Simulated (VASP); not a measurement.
The system is TaSeS.

```xyz
3
Lattice="3.4333 0.0000 0.0000 -1.7167 2.9733 0.0000 0.0000 0.0000 6.3999" Properties=species:S:1:pos:R:3 pbc="T T T"
Ta    0.0000    0.0000    0.0678
Se    1.7167    0.9911    4.7610
S     0.0000    1.9822    1.5712
```

The cell comes from a database or a generator and needn't be the stable form of this composition.

- Program: VASP 6.6.1
- Task: relaxation of cell and atoms
- Functional: r2SCAN
- Dispersion: D4
- Potentials or basis: VASP PAW PBE potentials, release 64 (Ta_pv, Se, S)
- Cutoff: 600 eV
- k mesh: 9 × 9 × 4
- Occupations: gaussian, width 0.05 eV
- Spin: no spin polarisation

At the start: pressure -2.4 GPa; volume 21.78 Å³/atom.

Question: How do energy, volume and symmetry change on relaxing?

Answer: Over 19 steps the energy falls by 6.0 meV/atom and the volume is 21.16 Å³/atom (-2.8 %); space group P3m1 (No. 156, to 0.05 Å).

Step by step:
```
step  energy change (eV)  largest force (eV/Å)  pressure (GPa)  volume (Å³)
   1              0.0000                0.4554           -2.44        65.33
   2              0.0286                0.8545            5.41        62.25
   3             -0.0146                0.0044            0.23        64.17
   4             -0.0146                0.0082            0.28        64.15
   5             -0.0163                0.0438            0.02        64.33
   6             -0.0164                0.0558           -0.07        64.39
   7             -0.0167                0.0405           -0.10        64.33
   8             -0.0170                0.0905           -0.19        64.14
   9             -0.0171                0.0844           -0.15        64.09
  10             -0.0174                0.0662           -0.05        63.94
  11             -0.0177                0.0514            0.17        63.65
  12             -0.0177                0.0523            0.22        63.57
  13             -0.0179                0.0174            0.08        63.54
  14             -0.0179                0.0169            0.01        63.53
  15             -0.0179                0.0188           -0.01        63.53
  16             -0.0179                0.0201           -0.02        63.52
  17             -0.0179                0.0124           -0.04        63.51
  18             -0.0179                0.0124           -0.05        63.47
  19             -0.0179                0.0041           -0.01        63.49
```

Final structure:
```
CELL_PARAMETERS angstrom
3.43388 0.00000 0.00000
-1.71694 2.97382 0.00000
0.00000 0.00000 6.21711
ATOMIC_POSITIONS crystal
Ta 0.00000 0.00000 0.01069
Se 0.66667 0.33333 0.74146
S 0.33333 0.66667 0.24784
```

Caveat: the PAW data sets were made with another functional, which shifts forces and pressure a little.

The r2SCAN+D4 cell relaxation behind this (3 atoms in its input) needed 20 min (wall time) on one MPI rank of Intel Xeon Platinum 8488C (Sapphire Rapids). Launch command: `mpirun -np 1 vasp_std > vasp.out`. The host was shared with other jobs, which can slow a run.
